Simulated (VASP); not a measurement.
# EuMg2Fe (P-3m1) in VASP: single point with PBE

Aim: the single point of EuMg2Fe with PBE.

Program: VASP 6.6.1. These are calculated values, not measurements. Logs are shortened: lines on timing, memory, paths and dates and some standing lists are left out, and cuts for length are marked.

### 1 Starting point

It takes space group P-3m1 (No. 164, trigonal). The conventional cell has a = 4.842 Å, b = 4.842 Å, c = 5.138 Å, α = 90.00°, β = 90.00°, γ = 120.00°. Eu (site symmetry -3m) is surrounded by 2 Fe at 2.57 Å. Fe (site symmetry -3m) is surrounded by 2 Eu at 2.57 Å and 6 Mg at 2.80 Å. Around Mg (site symmetry 3m) lie 3 Fe at 2.80 Å and 3 Mg at 2.80 Å.

The cell comes from a database or a generator and needn't be the stable form of this composition.

### 2 Single point, PBE, collinear spin, ferromagnetic start

File INCAR:

```
SYSTEM = EuMg2Fe
PREC = Accurate
ENCUT = 520
EDIFF = 1E-6
ISMEAR = 0
SIGMA = 0.02
LREAL = .FALSE.
LASPH = .TRUE.
NELM = 150
ALGO = Fast
ISIF = 2
LWAVE = .FALSE.
LCHARG = .FALSE.
ISPIN = 2
MAGMOM = 7 3 0 0
LORBIT = 11
LMAXMIX = 6
GGA = PE
NBANDS = 36
```

File KPOINTS:

```
Automatic mesh
0
G
  6 6 5
  0 0 0
```

File POSCAR:

```
EuMg2Fe
1.0
    4.8417656924      0.0000000000      0.0000000000
   -2.4208828462      4.1930920888      0.0000000000
    0.0000000000      0.0000000000      5.1378410000
Eu Fe Mg
1 1 2
Direct
    0.0000000000      0.0000000000      0.5000000000
    0.0000000000      0.0000000000      0.0000000000
    0.3333333333      0.6666666667      0.0215600000
    0.6666666667      0.3333333333      0.9784400000
```

Potentials or basis: VASP PAW PBE potentials, release 64 (Eu, Fe_pv, Mg_pv).

On the command line:

```console
cat potpaw_PBE.64/Eu/POTCAR potpaw_PBE.64/Fe_pv/POTCAR potpaw_PBE.64/Mg_pv/POTCAR > POTCAR
mpirun -np 1 vasp_std > vasp.out
```

OUTCAR:

```text
SYSTEM = EuMg2Fe
   PREC = Accurate
   ENCUT = 520
   EDIFF = 1E-6
   ISMEAR = 0
   LREAL = .FALSE.
   LASPH = .TRUE.
   NELM = 150
   ISIF = 2
   ISPIN = 2
   LORBIT = 11
   GGA = PE

 ion  position               nearest neighbor table
   1  0.000  0.000  0.500-   2 2.57   2 2.57
   2  0.000  0.000  0.000-   1 2.57   1 2.57
   3  0.333  0.667  0.022-
   4  0.667  0.333  0.978-

  LATTYP: Found a hexagonal cell.
 ALAT       =     4.8417656924
 C/A-ratio  =     1.0611502758

  Lattice vectors:

 A1 = (   4.8417656924,   0.0000000000,   0.0000000000)
 A2 = (  -2.4208828462,   4.1930920888,   0.0000000000)
 A3 = (   0.0000000000,   0.0000000000,   5.1378410000)

Analysis of symmetry for initial positions (statically):
=====================================================================
 Subroutine PRICEL returns:
 Original cell was already a primitive cell.

 Routine SETGRP: Setting up the symmetry group for a
 hexagonal supercell.

 Subroutine GETGRP returns: Found 12 space group operations
 (whereof 12 operations were pure point group operations)
 out of a pool of 24 trial point group operations.

The static configuration has the point symmetry D_3d.

Analysis of symmetry for dynamics (positions and initial velocities):
=====================================================================
 Subroutine PRICEL returns:
 Original cell was already a primitive cell.

 Routine SETGRP: Setting up the symmetry group for a
 hexagonal supercell.

 Subroutine GETGRP returns: Found 12 space group operations
 (whereof 12 operations were pure point group operations)
 out of a pool of 24 trial point group operations.

The dynamic configuration has the point symmetry D_3d.

Analysis of structural, dynamic, and magnetic symmetry:
=====================================================================
 Subroutine PRICEL returns:
 Original cell was already a primitive cell.

 Routine SETGRP: Setting up the symmetry group for a
 hexagonal supercell.

 Subroutine GETGRP returns: Found 12 space group operations
 (whereof 12 operations were pure point group operations)
 out of a pool of 24 trial point group operations.
[... 130 lines left out ...]
   GGA     = PE    functional components
   LHFCALC =     F    Hartree Fock is set to
   AEXX    =    0.0000 exact exchange contribution
   IVDW    =     0    specifies the selected vdW correction
   LEPSILON=     F    determine dielectric tensor
   LRPA    =     F    only Hartree local field effects (RPA)
 spin polarized calculation
 RMM-DIIS sequential band-by-band and
 Gauss-broadening in eV      SIGMA  =   0.02
  energy-cutoff  :      520.00
  volume of cell :      104.31
 maximum number of plane-waves:      2830
   NGX = 17   NGY = 17   NGZ = 19

 number of electron      47.0000000 magnetization      10.0000000

 number of electron      47.0000041 magnetization       7.9460213

 Free energy of the ion-electron system (eV)
  ---------------------------------------------------
  ext. energy  EPLUGINS =         0.00000000
  ---------------------------------------------------
  free energy    TOTEN  =       -21.39430729 eV

  energy without entropy =      -21.39192572  energy(sigma->0) =      -21.39311651

 E-fermi :   2.3294     XC(G=0):  -9.0400

 val. band max:        2.3246372450   @ k =   0.1667  -0.0000   0.0000
 cond. band min:       2.3390457588   @ k =   0.1667   0.1667   0.4000
 fundamental gap:      0.0144085138
 Fermi energy:         2.3294068493

 spin component 1

 k-point     1 :       0.0000    0.0000    0.0000
  band No.  band energies     occupation
      1     -50.4763      1.00000
      2     -50.4762      1.00000
      3     -50.3572      1.00000
      4     -39.7110      1.00000
      5     -39.7017      1.00000
      6     -39.6778      1.00000
[... 901 lines left out ...]
     34       7.0071      0.00000
     35       7.5168      0.00000

 [... further k-points ...]

 spin component 2

 k-point     1 :       0.0000    0.0000    0.0000
  band No.  band energies     occupation
      1     -49.4941      1.00000
      2     -49.2457      1.00000
      3     -49.2457      1.00000
      4     -39.7203      1.00000
      5     -39.7109      1.00000
      6     -39.6902      1.00000
[... 901 lines left out ...]
     34       7.4162      0.00000
     35       7.6931      0.00000

 [... further k-points ...]

 [bands above 35 left out]

------------------------ aborting loop because EDIFF is reached ----------------------------------------

  FORCE on cell =-STRESS in cart. coord.  units (eV):
  Direction    XX          YY          ZZ          XY          YZ          ZX
  --------------------------------------------------------------------------------------
  -------------------------------------------------------------------------------------
  Total       -1.2721381     -1.2721381     -1.6609338     -0.0000000      0.0000000      0.0000000
  in kB      -19.5400661    -19.5400661    -25.5119748     -0.0000000      0.0000000      0.0000000
  external PRESSURE =     -21.5307023 kB  Pullay stress =       0.0000000 kB

 VOLUME and BASIS-vectors are now :
 -----------------------------------------------------------------------------
  energy-cutoff  :      520.00
  volume of cell :      104.31
      direct lattice vectors                 reciprocal lattice vectors
     4.841765692  0.000000000  0.000000000     0.206536223  0.119243744  0.000000000
    -2.420882846  4.193092089  0.000000000     0.000000000  0.238487488  0.000000000
     0.000000000  0.000000000  5.137841000     0.000000000  0.000000000  0.194634283

 POSITION                                       TOTAL-FORCE (eV/Angst)
 -----------------------------------------------------------------------------------
      0.00000      0.00000      2.56892         0.000000      0.000000      0.000000
      0.00000      0.00000      0.00000         0.000000      0.000000      0.000000
     -0.00000      2.79539      0.11077        -0.000000      0.000000     -0.060916
      2.42088      1.39770      5.02707        -0.000000      0.000000      0.060916
 -----------------------------------------------------------------------------------
    total drift:                                0.000000      0.000000     -0.000000

  FREE ENERGIE OF THE ION-ELECTRON SYSTEM (eV)
  ---------------------------------------------------
  free  energy   TOTEN  =       -21.3943072936 eV

  energy  without entropy=      -21.3919257225  energy(sigma->0) =      -21.39311651

 total charge

# of ion       s       p       d       f       tot
--------------------------------------------------
    1        2.059   5.698   0.486   6.575  14.818
    2        0.394   6.174   6.248   0.000  12.816
    3        0.222   6.095   0.016   0.000   6.332
    4        0.222   6.095   0.016   0.000   6.332
--------------------------------------------------
tot          2.896  24.062   6.765   6.575  40.298

 magnetization (x)

# of ion       s       p       d       f       tot
--------------------------------------------------
    1       -0.005  -0.095   0.084   6.526   6.510
    2        0.023   0.028   1.025   0.000   1.075
    3       -0.010  -0.006   0.001   0.000  -0.015
    4       -0.010  -0.006   0.001   0.000  -0.015
--------------------------------------------------
tot         -0.002  -0.079   1.110   6.526   7.555
```

Run time: 29 min. Hardware: 1 thread of Intel Xeon Platinum 8259CL at 2.50GHz (Skylake/Cascade Lake), shared host; peak memory 0.4 GiB.

What came out:

```
Free energy                                           : -21.3943 eV
Pressure                                              : -2.2 GPa
Largest force                                         : 0.061 eV/Å
Band gap on the k mesh                                : none (metal or under the smearing width)
Net moment                                            : 7.95 μB per cell
Site moments                                          : Eu +6.51; Fe +1.07; Mg -0.01 μB
Valence electrons inside the program's atomic spheres : Eu 14.82; Fe 12.82; Mg 6.33
```

Forces on the atoms (eV/Å):
```
Eu   0.000  0.000  0.000
Fe   0.000  0.000  0.000
Mg   0.000  0.000 -0.061
Mg   0.000  0.000  0.061
```

Stress tensor (GPa, compression positive):
```
-1.95  0.00  0.00
 0.00 -1.95  0.00
 0.00  0.00 -2.55
```

Caveat: spin-orbit coupling is left out, which moves the levels of the heavy elements; without U or exact exchange the f levels are misplaced, which can close gaps and shift moments and volumes. The state reached can hang on the start; a lower one may exist.
